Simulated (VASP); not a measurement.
# BeTe (F-43m) in VASP: vibrations by perturbation theory with PBE

Aim: the vibrations by perturbation theory of BeTe with PBE.

Program: VASP 6.6.1. These are calculated values, not measurements. Logs are shortened: lines on timing, memory, paths and dates and some standing lists are left out, and cuts for length are marked.

## (1) The cell of the first run

The structure is cubic, space group F-43m (No. 216). The conventional cell has a = 5.664 Å, b = 5.664 Å, c = 5.664 Å, α = 90.00°, β = 90.00°, γ = 90.00°. Be (site symmetry -43m) has 4 Te at 2.45 Å within 3.2 Å. Te (site symmetry -43m) has 4 Be at 2.45 Å within 3.2 Å.

## (2) Vibrations by perturbation theory, PBE

File INCAR:

```
SYSTEM = BeTe
PREC = Accurate
ENCUT = 520
EDIFF = 1E-8
ISMEAR = 0
SIGMA = 0.01
LREAL = .False.
LASPH = .True.
NELM = 80
ALGO = Normal
ISIF = 2
LWAVE = .False.
LCHARG = .False.
GGA = PE
IBRION = 8
NSW = 1
LEPSILON = .True.
```

File KPOINTS:

```
Automatic mesh
0
Gamma
  8 8 8
  0 0 0
```

File POSCAR:

```
BeTe
1.0
    0.0000000000      2.8318744347      2.8318744347
    2.8318744347      0.0000000000      2.8318744347
    2.8318744347      2.8318744347      0.0000000000
Be Te
1 1
Direct
    0.0000000000      0.0000000000      0.0000000000
    0.7500000000      0.7500000000      0.7500000000
```

Potentials or basis: VASP PAW PBE potentials, release 64 (Be, Te).

Command:

```
> cat potpaw_PBE.64/Be/POTCAR potpaw_PBE.64/Te/POTCAR > POTCAR
> mpirun -np 1 vasp_std > vasp.out
```

OUTCAR:

```text
SYSTEM = BeTe
   PREC = Accurate
   ENCUT = 520
   EDIFF = 1E-8
   ISMEAR = 0
   LREAL = .False.
   LASPH = .True.
   NELM = 80
   ISIF = 2
   GGA = PE
   IBRION = 8
   NSW = 1
   LEPSILON = .True.

 ion  position               nearest neighbor table
   1  0.000  0.000  0.000-   2 2.45   2 2.45   2 2.45   2 2.45
   2  0.750  0.750  0.750-   1 2.45   1 2.45   1 2.45   1 2.45

  LATTYP: Found a face centered cubic cell.
 ALAT       =     5.6637488694

  Lattice vectors:

 A1 = (   0.0000000000,   2.8318744347,   2.8318744347)
 A2 = (   2.8318744347,   0.0000000000,   2.8318744347)
 A3 = (   2.8318744347,   2.8318744347,   0.0000000000)

Analysis of symmetry for initial positions (statically):
=====================================================================
 Subroutine PRICEL returns:
 Original cell was already a primitive cell.

 Routine SETGRP: Setting up the symmetry group for a
 face centered cubic supercell.

 Subroutine GETGRP returns: Found 24 space group operations
 (whereof 24 operations were pure point group operations)
 out of a pool of 48 trial point group operations.

The static configuration has the point symmetry T_d .

Analysis of symmetry for dynamics (positions and initial velocities):
=====================================================================
 Subroutine PRICEL returns:
 Original cell was already a primitive cell.

 Routine SETGRP: Setting up the symmetry group for a
 face centered cubic supercell.

 Subroutine GETGRP returns: Found 24 space group operations
 (whereof 24 operations were pure point group operations)
 out of a pool of 48 trial point group operations.

The dynamic configuration has the point symmetry T_d .

 Subroutine INISYM returns: Found 24 space group operations
 (whereof 24 operations are pure point group operations),
 and found     1 'primitive' translations

----------------------------------------------------------------------------------------

                                     Primitive cell

  volume of cell :      45.4205

  direct lattice vectors                    reciprocal lattice vectors
     0.000000000  2.831874435  2.831874435    -0.176561501  0.176561501  0.176561501
     2.831874435  0.000000000  2.831874435     0.176561501 -0.176561501  0.176561501
     2.831874435  2.831874435  0.000000000     0.176561501  0.176561501 -0.176561501

  length of vectors
     4.004875232  4.004875232  4.004875232     0.305813490  0.305813490  0.305813490

  position of ions in fractional coordinates (direct lattice)
     0.000000000  0.000000000  0.000000000
     0.750000000  0.750000000  0.750000000

  ion indices of the primitive-cell ions
   primitive index   ion index
                 1           1
                 2           2

----------------------------------------------------------------------------------------

 KPOINTS: Automatic mesh

Automatic generation of k-mesh.
 Grid dimensions read from file:
 generate k-points for:    8    8    8

 Generating k-lattice:

  Cartesian coordinates                     Fractional coordinates (reciprocal lattice)
[... 412 lines left out ...]

 Free energy of the ion-electron system (eV)
  ---------------------------------------------------
  ---------------------------------------------------
  free energy    TOTEN  =        -0.91308712 eV

  energy without entropy =       -0.91308712

------------------------ aborting loop because EDIFF is reached ----------------------------------------

--------------------------------------- Ionic step        2  -------------------------------------------

------------------------ aborting loop because EDIFF is reached ----------------------------------------

--------------------------------------- Ionic step        3  -------------------------------------------

------------------------ aborting loop because EDIFF is reached ----------------------------------------

 PIEZOELECTRIC TENSOR FIELD DIRECTION 3  (e Angst)
 -----------------------------------------------------------------------------
    -0.00059  1.38036  0.00000           (  0.00000 -0.08037  0.00000)
     1.38036 -0.00059  0.00000           ( -0.08037  0.00000  0.00000)
     0.00000  0.00000 -0.00061           (  0.00000  0.00000  0.00000)

 PIEZOELECTRIC TENSOR FIELD DIRECTION 3  (C/m^2)
 -----------------------------------------------------------------------------
    -0.00021  0.48691  0.00000
     0.48691 -0.00021  0.00000
     0.00000  0.00000 -0.00021

--------------------------------------- Ionic step        4  -------------------------------------------

------------------------ aborting loop because EDIFF is reached ----------------------------------------

[... ionic steps 5 to 6 ...]

--------------------------------------- Ionic step        7  -------------------------------------------

 Free energy of the ion-electron system (eV)
  ---------------------------------------------------
  ---------------------------------------------------
  free energy    TOTEN  =        -0.04489783 eV

  energy without entropy =       -0.04489783

------------------------ aborting loop because EDIFF is reached ----------------------------------------

 INTERNAL STRAIN TENSOR  FOR ION    2  DIRECTION 1   (eV/Angst):
 -----------------------------------------------------------------------------
    -0.01028  0.00000  0.00000
     0.00000  0.00892  3.95402
     0.00000  3.95402  0.00892

 MACROSCOPIC STATIC DIELECTRIC TENSOR (including local field effects in DFT)
 ------------------------------------------------------
           7.545340     0.000000     0.000000
           0.000000     7.545340     0.000000
          -0.000000    -0.000000     7.545340
 ------------------------------------------------------

 PIEZOELECTRIC TENSOR (including local field effects)  for field in x, y, z        (e  Angst)
          XX          YY          ZZ          XY          YZ          ZX
  --------------------------------------------------------------------------------
  x     0.00000    -0.00000    -0.00000     0.00000     1.38523    -0.00000
  y     0.00000     0.00000     0.00000    -0.00000    -0.00000     1.38523
  z    -0.00000    -0.00000     0.00000     1.38523    -0.00000     0.00000

 PIEZOELECTRIC TENSOR (including local field effects)  for field in x, y, z        (C/m^2)
          XX          YY          ZZ          XY          YZ          ZX
  --------------------------------------------------------------------------------
  x     0.00000    -0.00000    -0.00000     0.00000     0.48863    -0.00000
  y     0.00000     0.00000     0.00000    -0.00000    -0.00000     0.48863
  z    -0.00000    -0.00000     0.00000     0.48863    -0.00000     0.00000

 BORN EFFECTIVE CHARGES (including local field effects) (in |e|, cummulative output)
 ---------------------------------------------------------------------------------
 ion    1
    1     1.36451    -0.00000     0.00000
    2    -0.00000     1.36451    -0.00000
    3     0.00000     0.00000     1.36451
 ion    2
    1    -1.36451     0.00000    -0.00000
    2     0.00000    -1.36451     0.00000
    3     0.00000     0.00000    -1.36451

 INTERNAL STRAIN TENSOR FOR ION    2 for displacements in x,y,z  (eV/Angst):
          X           Y           Z          XY          YZ          ZX
  --------------------------------------------------------------------------------
  x     0.00000    -0.00000    -0.00000     0.00000     3.95402     0.00000
  y     0.00000    -0.00000     0.00000     0.00000     0.00000     3.95402
  z    -0.00000    -0.00000     0.00000     3.95402     0.00000     0.00000

 SECOND DERIVATIVES (NOT SYMMETRIZED)
 ------------------------------------
               1X          1Y          1Z          2X          2Y          2Z
  1X    -6.461215    0.000000    0.000000    6.461215    0.000000    0.000000
  1Y     0.000000   -6.461215    0.000000    0.000000    6.461215    0.000000
  1Z     0.000000    0.000000   -6.461215    0.000000    0.000000    6.461215
  2X     6.462897    0.000000    0.000000   -6.462897    0.000000    0.000000
  2Y     0.000000    6.462897    0.000000    0.000000   -6.462897    0.000000
  2Z     0.000000    0.000000    6.462897    0.000000    0.000000   -6.462897

 Eigenvectors and eigenvalues of the dynamical matrix
 ----------------------------------------------------

   1 f  =   13.696120 THz    86.055259 2PiTHz  456.853384 cm-1    56.642575 meV
             X         Y         Z           dx          dy          dz
      0.000000  0.000000  0.000000     0.000000    0.966442    0.000000
      4.247812  4.247812  4.247812     0.000000   -0.256887    0.000000
[... 21 lines left out ...]
   6 f/i=    0.000442 THz     0.002780 2PiTHz    0.014759 cm-1     0.001830 meV
             X         Y         Z           dx          dy          dz
      0.000000  0.000000  0.000000     0.000000    0.000000   -0.256887
      4.247812  4.247812  4.247812     0.000000    0.000000   -0.966442

--------------------------------------------------------------------------------------------------------

 MACROSCOPIC STATIC DIELECTRIC TENSOR IONIC CONTRIBUTION
 ------------------------------------------------------
           1.147878    -0.000000     0.000000
          -0.000000     1.147878    -0.000000
           0.000000    -0.000000     1.147878
 ------------------------------------------------------

 ELASTIC MODULI CONTR FROM IONIC RELAXATION (kBar)
 Direction    XX          YY          ZZ          XY          YZ          ZX
 --------------------------------------------------------------------------------
 XX          -0.0000      0.0000      0.0000      0.0000     -0.0000     -0.0000
 YY           0.0000     -0.0000      0.0000      0.0000      0.0000      0.0000
 ZZ           0.0000      0.0000     -0.0000     -0.0000      0.0000     -0.0000
 XY           0.0000      0.0000     -0.0000    -90.5541      0.0000      0.0000
 YZ          -0.0000      0.0000      0.0000      0.0000    -90.5541      0.0000
 ZX          -0.0000      0.0000     -0.0000      0.0000      0.0000    -90.5541
 --------------------------------------------------------------------------------

 PIEZOELECTRIC TENSOR IONIC CONTR  for field in x, y, z        (C/m^2)
          XX          YY          ZZ          XY          YZ          ZX
  --------------------------------------------------------------------------------
  x    -0.00000     0.00000     0.00000    -0.00000    -0.30337     0.00000
  y    -0.00000     0.00000    -0.00000     0.00000     0.00000    -0.30337
  z     0.00000     0.00000    -0.00000    -0.30337     0.00000     0.00000
```

Run time: 4.2 min. Hardware: 1 thread of Intel Xeon 8259CL, shared host; peak memory 0.26 GiB.

Results:

```
Electronic dielectric tensor (diagonal)                 : 7.55
Born charges (mean of the diagonal)                     : Be +1.36; Te -1.36 e
Highest phonon frequency at Γ, LO-TO splitting left out : 457 cm⁻¹
```

Phonon frequencies in cm⁻¹ (negative: imaginary):
| q point | frequencies |
| --- | --- |
| (0.000, 0.000, 0.000) | 0 0 0 457 457 457 |

Electronic dielectric tensor:
```
7.55 0.00 0.00
0.00 7.55 0.00
0.00 0.00 7.55
```

Born effective charge tensors (e):
atom 1, Be
```
1.36 0.00 0.00
0.00 1.36 0.00
0.00 0.00 1.36
```
atom 2, Te
```
-1.36  0.00  0.00
 0.00 -1.36  0.00
 0.00  0.00 -1.36
```

Caveat: spin-orbit coupling is left out, which moves the levels of the heavy elements.
